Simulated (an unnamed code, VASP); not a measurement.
**Si2Ni: VASP beside the unnamed code**

One calculation is typed for both programs; each brings its own data sets. How far apart do they land? The cell is taken from a series of runs on this material, whose earlier steps may have relaxed, scaled, displaced or heated it; both programs get it as it stands.

Method: plane waves, with VASP 6.6.1 beside it; PBEsol, in the unnamed code.

## (1) Set-up

Symmetry: I4/mmm, No. 139, tetragonal system. Conventional cell: a = 3.751 Å, b = 3.751 Å, c = 5.605 Å, α = 90.00°, β = 90.00°, γ = 90.00°. Si has 4 Ni at 2.34 Å nearest. Ni has 8 Si at 2.34 Å nearest. Farther neighbours are not listed.

## (2) VASP: zone-centre phonons, PBEsol

Second derivatives magnify differences that forces hide, and they need a tight electronic threshold.

Lines of VASP's logs that name or quote its potential files are left out.

INCAR reads:

```
SYSTEM = Si2Ni
PREC = Accurate
ENCUT = 600
EDIFF = 1E-08
NELM = 120
ISMEAR = 1
SIGMA = 0.2
LREAL = .FALSE.
ALGO = Normal
GGA = PS
NBANDS = 15
LASPH = .TRUE.
LORBIT = 11
LWAVE = .FALSE.
LCHARG = .FALSE.
ISIF = 2
IBRION = 8
GGA_COMPAT = .FALSE.
KPAR = 2
```

POSCAR reads:

```
Si2Ni
1.0
    0.0000000000      2.6524687364      2.8025854503
    2.6524687364      0.0000000000      2.8025854503
    2.6524687364      2.6524687364      0.0000000000
Si Ni
2 1
Direct
    0.2500000000      0.2500000000      0.2500000000
    0.7500000000      0.7500000000      0.7500000000
    0.0000000000      0.0000000000      0.0000000000
```

KPOINTS reads:

```
Automatic mesh
0
Gamma
16 16 16
0 0 0
```

PAW data sets: Si and Ni (PBE family, release 64).

Started as:

```console
$ mpirun -np 2 vasp_std
```

Numbers of over 12 decimals in the logs are rounded to 6 here.

What it wrote:

```text
[banner, memory and clock lines left out]
running    2 mpi-ranks, on    1 nodes
 distrk:  each k-point on    1 cores,    2 groups
 distr:  one band on    1 cores,    1 groups

 POSCAR found type information on POSCAR SiNi
 POSCAR found :  2 types and       3 ions
|                                                                             |
|               ----> ADVICE to this user running VASP <----                  |
|                                                                             |
|     You enforced a specific xc type in the INCAR file but a different       |
|     [... a line on the potential file left out ...]
|     I HOPE YOU KNOW WHAT YOU ARE DOING!                                     |
|                                                                             |

 LDA part: xc-table for (Slater+PW92), standard interpolation
 POSCAR, INCAR and KPOINTS ok, starting setup
 FFT: planning ... GRIDC
 FFT: planning ... GRID_SOFT
 FFT: planning ... GRID
 WAVECAR not read
 entering main loop
       N       E                     dE             d eps       ncg     rms          rms(c)
DAV:   1     0.713579098600E+02    0.71358E+02   -0.86188E+03 10502   0.137E+03
DAV:   2    -0.170937658156E+02   -0.88452E+02   -0.81564E+02 11212   0.242E+02
DAV:   3    -0.211681006462E+02   -0.40743E+01   -0.39657E+01 13763   0.559E+01
DAV:   4    -0.212388737891E+02   -0.70773E-01   -0.70647E-01 12347   0.683E+00
DAV:   5    -0.212406869066E+02   -0.18131E-02   -0.18128E-02 14060   0.119E+00    0.172E+01
DAV:   6    -0.263516361877E+02   -0.51109E+01   -0.48362E+01 11280   0.168E+02    0.260E+01
DAV:   7    -0.191298960302E+02    0.72217E+01   -0.14506E+01 13131   0.104E+02    0.413E+00
DAV:   8    -0.190149142674E+02    0.11498E+00   -0.20465E+00 15201   0.232E+01    0.265E+00
DAV:   9    -0.189688120170E+02    0.46102E-01   -0.27520E-01 13152   0.947E+00    0.669E-01
DAV:  10    -0.189664874178E+02    0.23246E-02   -0.94265E-03 15474   0.191E+00    0.313E-01
DAV:  11    -0.189662626829E+02    0.22473E-03   -0.10362E-03 16120   0.392E-01    0.511E-02
DAV:  12    -0.189662813518E+02   -0.18669E-04   -0.52737E-05 13127   0.907E-02    0.260E-02
DAV:  13    -0.189662766477E+02    0.47040E-05   -0.15677E-05 13814   0.985E-02    0.661E-03
DAV:  14    -0.189662767095E+02   -0.61812E-07   -0.14020E-06 12227   0.871E-03    0.327E-03
DAV:  15    -0.189662766813E+02    0.28263E-07   -0.25640E-07 14132   0.123E-02    0.565E-04
DAV:  16    -0.189662767332E+02   -0.51924E-07   -0.33759E-08 11092   0.128E-03    0.241E-04
DAV:  17    -0.189662767360E+02   -0.27787E-08   -0.41565E-10  6964   0.337E-04
   1 F= -.18966277E+02 E0= -.18966434E+02  d E =0.470396E-03
 Linear response reoptimize wavefunctions to high precision
DAV:   1    -0.189662767438E+02   -0.77823E-08   -0.16771E-10  7412   0.209E-04
DAV:   2    -0.189662767438E+02   -0.79581E-11   -0.10544E-10  6159   0.124E-04
 Linear response DOF=           4
 Linear response progress:
  Degree of freedom:   1/  4
       N       E                     dE             d eps       ncg     rms          rms(c)
RMM:   1    -0.200652546837E-01   -0.20065E-01    0.33472E-02 83744   0.120E+00
RMM:   2    -0.176568457575E-01    0.24084E-02   -0.12164E-03 48717   0.525E-01    0.939E-02
RMM:   3    -0.178084473355E-01   -0.15160E-03   -0.42418E-04 55321   0.147E-01    0.509E-02
RMM:   4    -0.179551802935E-01   -0.14673E-03   -0.57471E-05 52850   0.561E-02    0.825E-03
RMM:   5    -0.179451168537E-01    0.10063E-04   -0.38535E-06 57590   0.146E-02    0.469E-03
RMM:   6    -0.179342703014E-01    0.10847E-04   -0.56983E-07 58088   0.509E-03    0.862E-04
RMM:   7    -0.179362674623E-01   -0.19972E-05    0.15375E-08 53005   0.236E-03    0.759E-04
RMM:   8    -0.179378015797E-01   -0.15341E-05    0.94464E-09 53030   0.121E-03    0.343E-04
RMM:   9    -0.179368815088E-01    0.92007E-06   -0.13426E-08 58575   0.378E-04    0.551E-05
RMM:  10    -0.179368029898E-01    0.78519E-07   -0.40482E-09 60332   0.106E-04    0.157E-05
RMM:  11    -0.179367495609E-01    0.53429E-07   -0.34655E-10 59651   0.378E-05    0.652E-06
RMM:  12    -0.179367541501E-01   -0.45892E-08    0.42509E-10 60498   0.160E-05    0.182E-06
 first order change of Fermi-energy  -0.18336E-04
 force on displaced ion       1 direction 1 :  -8.609  -0.000   0.000
 Linear response progress:
  Degree of freedom:   2/  4
       N       E                     dE             d eps       ncg     rms          rms(c)
RMM:   1    -0.200951332589E-01   -0.20095E-01    0.25115E-02 45621   0.121E+00
RMM:   2    -0.174782583623E-01    0.26169E-02   -0.11244E-03 27979   0.527E-01    0.860E-02
RMM:   3    -0.176348681972E-01   -0.15661E-03   -0.44038E-04 31252   0.149E-01    0.481E-02
RMM:   4    -0.177670046746E-01   -0.13214E-03   -0.54764E-05 29335   0.567E-02    0.751E-03
RMM:   5    -0.177571310234E-01    0.98737E-05   -0.37457E-06 32342   0.151E-02    0.469E-03
RMM:   6    -0.177414755738E-01    0.15655E-04   -0.98555E-07 29555   0.839E-03    0.284E-03
RMM:   7    -0.177414302918E-01    0.45282E-07   -0.22904E-08 27745   0.552E-03    0.494E-04
RMM:   8    -0.177445821026E-01   -0.31518E-05   -0.25415E-08 32454   0.140E-03    0.364E-04
RMM:   9    -0.177440647444E-01    0.51736E-06   -0.81925E-09 32850   0.442E-04    0.751E-05
RMM:  10    -0.177437855011E-01    0.27924E-06    0.48649E-09 33268   0.192E-04    0.293E-05
RMM:  11    -0.177437782974E-01    0.72037E-08   -0.63089E-10 32764   0.675E-05    0.734E-06
 first order change of Fermi-energy  -0.11213E-03
 force on displaced ion       1 direction 3 :   0.000   0.000  -7.055
 Linear response progress:
  Degree of freedom:   3/  4
       N       E                     dE             d eps       ncg     rms          rms(c)
RMM:   1    -0.191635541430E+00   -0.19164E+00   -0.11025E-01 29290   0.254E+00
RMM:   2    -0.187864838458E+00    0.37707E-02   -0.23760E-03 26484   0.608E-01    0.201E-01
RMM:   3    -0.187706244261E+00    0.15859E-03   -0.31859E-04 29420   0.135E-01    0.119E-01
RMM:   4    -0.188322181167E+00   -0.61594E-03   -0.36718E-04 30901   0.134E-01    0.748E-03
RMM:   5    -0.188279248929E+00    0.42932E-04   -0.61608E-06 32012   0.247E-02    0.433E-03
RMM:   6    -0.188262946786E+00    0.16302E-04   -0.55471E-07 32253   0.574E-03    0.118E-03
RMM:   7    -0.188256876528E+00    0.60703E-05   -0.57314E-08 29231   0.247E-03    0.697E-04
RMM:   8    -0.188252207974E+00    0.46686E-05   -0.72730E-09 30195   0.115E-03    0.217E-04
RMM:   9    -0.188250120457E+00    0.20875E-05   -0.22403E-09 33071   0.350E-04    0.289E-05
RMM:  10    -0.188249867365E+00    0.25309E-06   -0.35061E-10 33641   0.803E-05    0.136E-05
RMM:  11    -0.188249835522E+00    0.31843E-07   -0.72478E-11 33854   0.304E-05    0.368E-06
RMM:  12    -0.188249803454E+00    0.32068E-07   -0.16825E-10 34137   0.137E-05    0.121E-06
RMM:  13    -0.188249812082E+00   -0.86276E-08   -0.81615E-10 32683   0.932E-06    0.321E-07
 first order change of Fermi-energy   0.13664E-04
 force on displaced ion       3 direction 1 :  -9.667   0.000   0.000
 Linear response progress:
  Degree of freedom:   4/  4
       N       E                     dE             d eps       ncg     rms          rms(c)
RMM:   1    -0.192804756732E+00   -0.19280E+00   -0.11490E-01 16508   0.255E+00
RMM:   2    -0.188179428611E+00    0.46253E-02   -0.25451E-03 14885   0.626E-01    0.202E-01
RMM:   3    -0.188006307239E+00    0.17312E-03   -0.33644E-04 16562   0.138E-01    0.119E-01
RMM:   4    -0.188578476527E+00   -0.57217E-03   -0.36906E-04 17398   0.134E-01    0.784E-03
RMM:   5    -0.188540839199E+00    0.37637E-04   -0.66424E-06 17736   0.253E-02    0.485E-03
RMM:   6    -0.188536063540E+00    0.47757E-05   -0.67081E-07 15960   0.951E-03    0.380E-03
RMM:   7    -0.188526879920E+00    0.91836E-05   -0.30355E-07 17201   0.600E-03    0.695E-04
RMM:   8    -0.188520539836E+00    0.63401E-05   -0.28373E-08 18495   0.132E-03    0.270E-04
RMM:   9    -0.188518182904E+00    0.23569E-05   -0.17368E-09 17695   0.360E-04    0.440E-05
RMM:  10    -0.188517891248E+00    0.29166E-06    0.12060E-10 18834   0.109E-04    0.187E-05
RMM:  11    -0.188517778864E+00    0.11238E-06    0.81324E-10 19046   0.379E-05    0.641E-06
RMM:  12    -0.188517701785E+00    0.77078E-07   -0.13446E-10 18940   0.163E-05    0.132E-06
RMM:  13    -0.188517717955E+00   -0.16170E-07   -0.54227E-10 18700   0.910E-06    0.438E-07
RMM:  14    -0.188517719313E+00   -0.13583E-08   -0.15463E-10 13423   0.671E-06    0.150E-07
 first order change of Fermi-energy  -0.36355E-03
 force on displaced ion       3 direction 3 :   0.000   0.000 -10.194
 Linear response finished
```

From OUTCAR (step 2):

```text
ion  position               nearest neighbor table
   1  0.250  0.250  0.250-   3 2.34   3 2.34   3 2.34   3 2.34   2 2.65   2 2.65   2 2.65   2 2.65
                             2 2.80   2 2.80
   2  0.750  0.750  0.750-   3 2.34   3 2.34   3 2.34   3 2.34   1 2.65   1 2.65   1 2.65   1 2.65
                             1 2.80   1 2.80
   3  0.000  0.000  0.000-   2 2.34   2 2.34   1 2.34   2 2.34   1 2.34   1 2.34   2 2.34   1 2.34

  LATTYP: Found a body centered tetragonal cell.
 ALAT       =     3.7511572608
 C/A-ratio  =     1.4942511100

 Subroutine GETGRP returns: Found 16 space group operations
 (whereof 16 operations were pure point group operations)

The static configuration has the point symmetry D_4h.

 Found    349 irreducible k-points:

   k-points           NKPTS =    349   k-points in BZ     NKDIM =    349   number of bands    NBANDS=     15

   dimension x,y,z NGX =    32 NGY =   32 NGZ =   30
   dimension x,y,z NGXF=    64 NGYF=   64 NGZF=   60

   ENCUT  =  600.0 eV  44.10 Ry    6.64 a.u.   7.71  7.71  7.49*2*pi/ulx,y,z

   NELECT =      18.0000    total number of electrons

 k-points in reciprocal lattice and weights: Automatic mesh
   0.00000000  0.00000000  0.00000000       0.000
   0.06250000  0.00000000  0.00000000       0.002
   0.12500000  0.00000000  0.00000000       0.002
   0.18750000  0.00000000  0.00000000       0.002
   0.25000000  0.00000000  0.00000000       0.002
   0.31250000  0.00000000  0.00000000       0.002
   0.37500000  0.00000000  0.00000000       0.002
   0.43750000  0.00000000  0.00000000       0.002
   0.50000000  0.00000000  0.00000000       0.001
[...]
-0.31250000  0.18750000  0.50000000       0.001
  -0.25000000  0.25000000  0.50000000       0.000

 average (electrostatic) potential at core
       1 -79.6249       2 -79.6249       3 -82.1107

  Total        0.0250714      0.0250714     -0.8024309      0.0000000     -0.0000000      0.0000000
  in kB        1.0185921      1.0185921    -32.6008435      0.0000000     -0.0000000      0.0000000
  external PRESSURE =     -10.1878864 kB  Pullay stress =       0.0000000 kB

  energy-cutoff  :      600.00
  volume of cell :       39.44
      direct lattice vectors                 reciprocal lattice vectors
     0.000000000  2.652468736  2.802585450    -0.188503636  0.188503636  0.178406692
     2.652468736  0.000000000  2.802585450     0.188503636 -0.188503636  0.178406692
     2.652468736  2.652468736  0.000000000     0.188503636  0.188503636 -0.178406692

 POSITION                                       TOTAL-FORCE (eV/Angst)
 -----------------------------------------------------------------------------------
      1.32623      1.32623      1.40129         0.000000      0.000000     -0.000000
      3.97870      3.97870      4.20388        -0.000000     -0.000000      0.000000
      0.00000      0.00000      0.00000        -0.000000      0.000000     -0.000000
 -----------------------------------------------------------------------------------
    total drift:                                0.000000     -0.000000      0.000000

 Eigenvectors and eigenvalues of the dynamical matrix
 ----------------------------------------------------

   1 f  =   10.377990 THz    65.206835 2PiTHz  346.172486 cm-1    42.919899 meV
             X         Y         Z           dx          dy          dz
      1.326234  1.326234  1.401293    -0.386179    0.592339   -0.000000
      3.978703  3.978703  4.203878     0.386179   -0.592339    0.000000
      0.000000  0.000000  0.000000    -0.000000   -0.000000    0.000000

   2 f  =   10.377990 THz    65.206835 2PiTHz  346.172486 cm-1    42.919899 meV
             X         Y         Z           dx          dy          dz
      1.326234  1.326234  1.401293    -0.592339   -0.386179   -0.000000
      3.978703  3.978703  4.203878     0.592339    0.386179    0.000000
      0.000000  0.000000  0.000000     0.000000    0.000000    0.000000

   3 f  =    9.316840 THz    58.539430 2PiTHz  310.776317 cm-1    38.531335 meV
             X         Y         Z           dx          dy          dz
      1.326234  1.326234  1.401293    -0.000000   -0.000000   -0.505452
      3.978703  3.978703  4.203878    -0.000000   -0.000000   -0.505452
      0.000000  0.000000  0.000000    -0.000000    0.000000    0.699311

   4 f  =    9.077079 THz    57.032967 2PiTHz  302.778752 cm-1    37.539764 meV
             X         Y         Z           dx          dy          dz
      1.326234  1.326234  1.401293     0.505665   -0.000000    0.000000
      3.978703  3.978703  4.203878     0.505665    0.000000   -0.000000
      0.000000  0.000000  0.000000    -0.699003    0.000000    0.000000

   5 f  =    9.077079 THz    57.032967 2PiTHz  302.778752 cm-1    37.539764 meV
             X         Y         Z           dx          dy          dz
      1.326234  1.326234  1.401293    -0.000000   -0.505665   -0.000000
      3.978703  3.978703  4.203878    -0.000000   -0.505665    0.000000
      0.000000  0.000000  0.000000     0.000000    0.699003   -0.000000

   6 f  =    8.856705 THz    55.648317 2PiTHz  295.427872 cm-1    36.628371 meV
             X         Y         Z           dx          dy          dz
      1.326234  1.326234  1.401293    -0.000000   -0.000000    0.707107
      3.978703  3.978703  4.203878    -0.000000   -0.000000   -0.707107
      0.000000  0.000000  0.000000    -0.000000    0.000000    0.000000

   7 f/i=    0.000051 THz     0.000319 2PiTHz    0.001696 cm-1     0.000210 meV
             X         Y         Z           dx          dy          dz
      1.326234  1.326234  1.401293    -0.000000   -0.000000    0.494487
      3.978703  3.978703  4.203878    -0.000000   -0.000000    0.494487
      0.000000  0.000000  0.000000    -0.000000   -0.000000    0.714818

   8 f/i=    0.003857 THz     0.024235 2PiTHz    0.128660 cm-1     0.015952 meV
             X         Y         Z           dx          dy          dz
      1.326234  1.326234  1.401293     0.471888    0.147051    0.000000
      3.978703  3.978703  4.203878     0.471888    0.147051    0.000000
      0.000000  0.000000  0.000000     0.682737    0.212756    0.000000

   9 f/i=    0.003857 THz     0.024235 2PiTHz    0.128660 cm-1     0.015952 meV
             X         Y         Z           dx          dy          dz
      1.326234  1.326234  1.401293     0.147051   -0.471888   -0.000000
      3.978703  3.978703  4.203878     0.147051   -0.471888   -0.000000
      0.000000  0.000000  0.000000     0.212756   -0.682737   -0.000000

 ELASTIC MODULI CONTR FROM IONIC RELAXATION (kBar)
 Direction    XX          YY          ZZ          XY          YZ          ZX
 --------------------------------------------------------------------------------
 XX           0.0000      0.0000      0.0000      0.0000      0.0000      0.0000
 YY           0.0000      0.0000      0.0000      0.0000      0.0000      0.0000
 ZZ           0.0000      0.0000      0.0000      0.0000      0.0000      0.0000
 XY           0.0000      0.0000      0.0000   -347.1399      0.0000     -0.0000
 YZ           0.0000      0.0000      0.0000      0.0000   -358.7152      0.0000
 ZX           0.0000      0.0000      0.0000     -0.0000      0.0000   -346.3850
 --------------------------------------------------------------------------------
```

This run has no spin polarisation, so a moment on Ni, if there is one, isn't seen.

(Continued in part 2 of 2.)

[Lines on the potential files, build, host, timing and source positions are cut from VASP's logs without a mark.]

[Logs are printed without paths, hosts, clocks, repeated set-up lines and the standing remarks that a program may print on its own settings, such as how far it seeks lower states.]

[Hosts, paths, dates, database ids (printed as entryN), source tags and the programs' standing remarks are cut or masked in the printed files.]

[VASP runs that did not converge can be left out without a line of their own.]
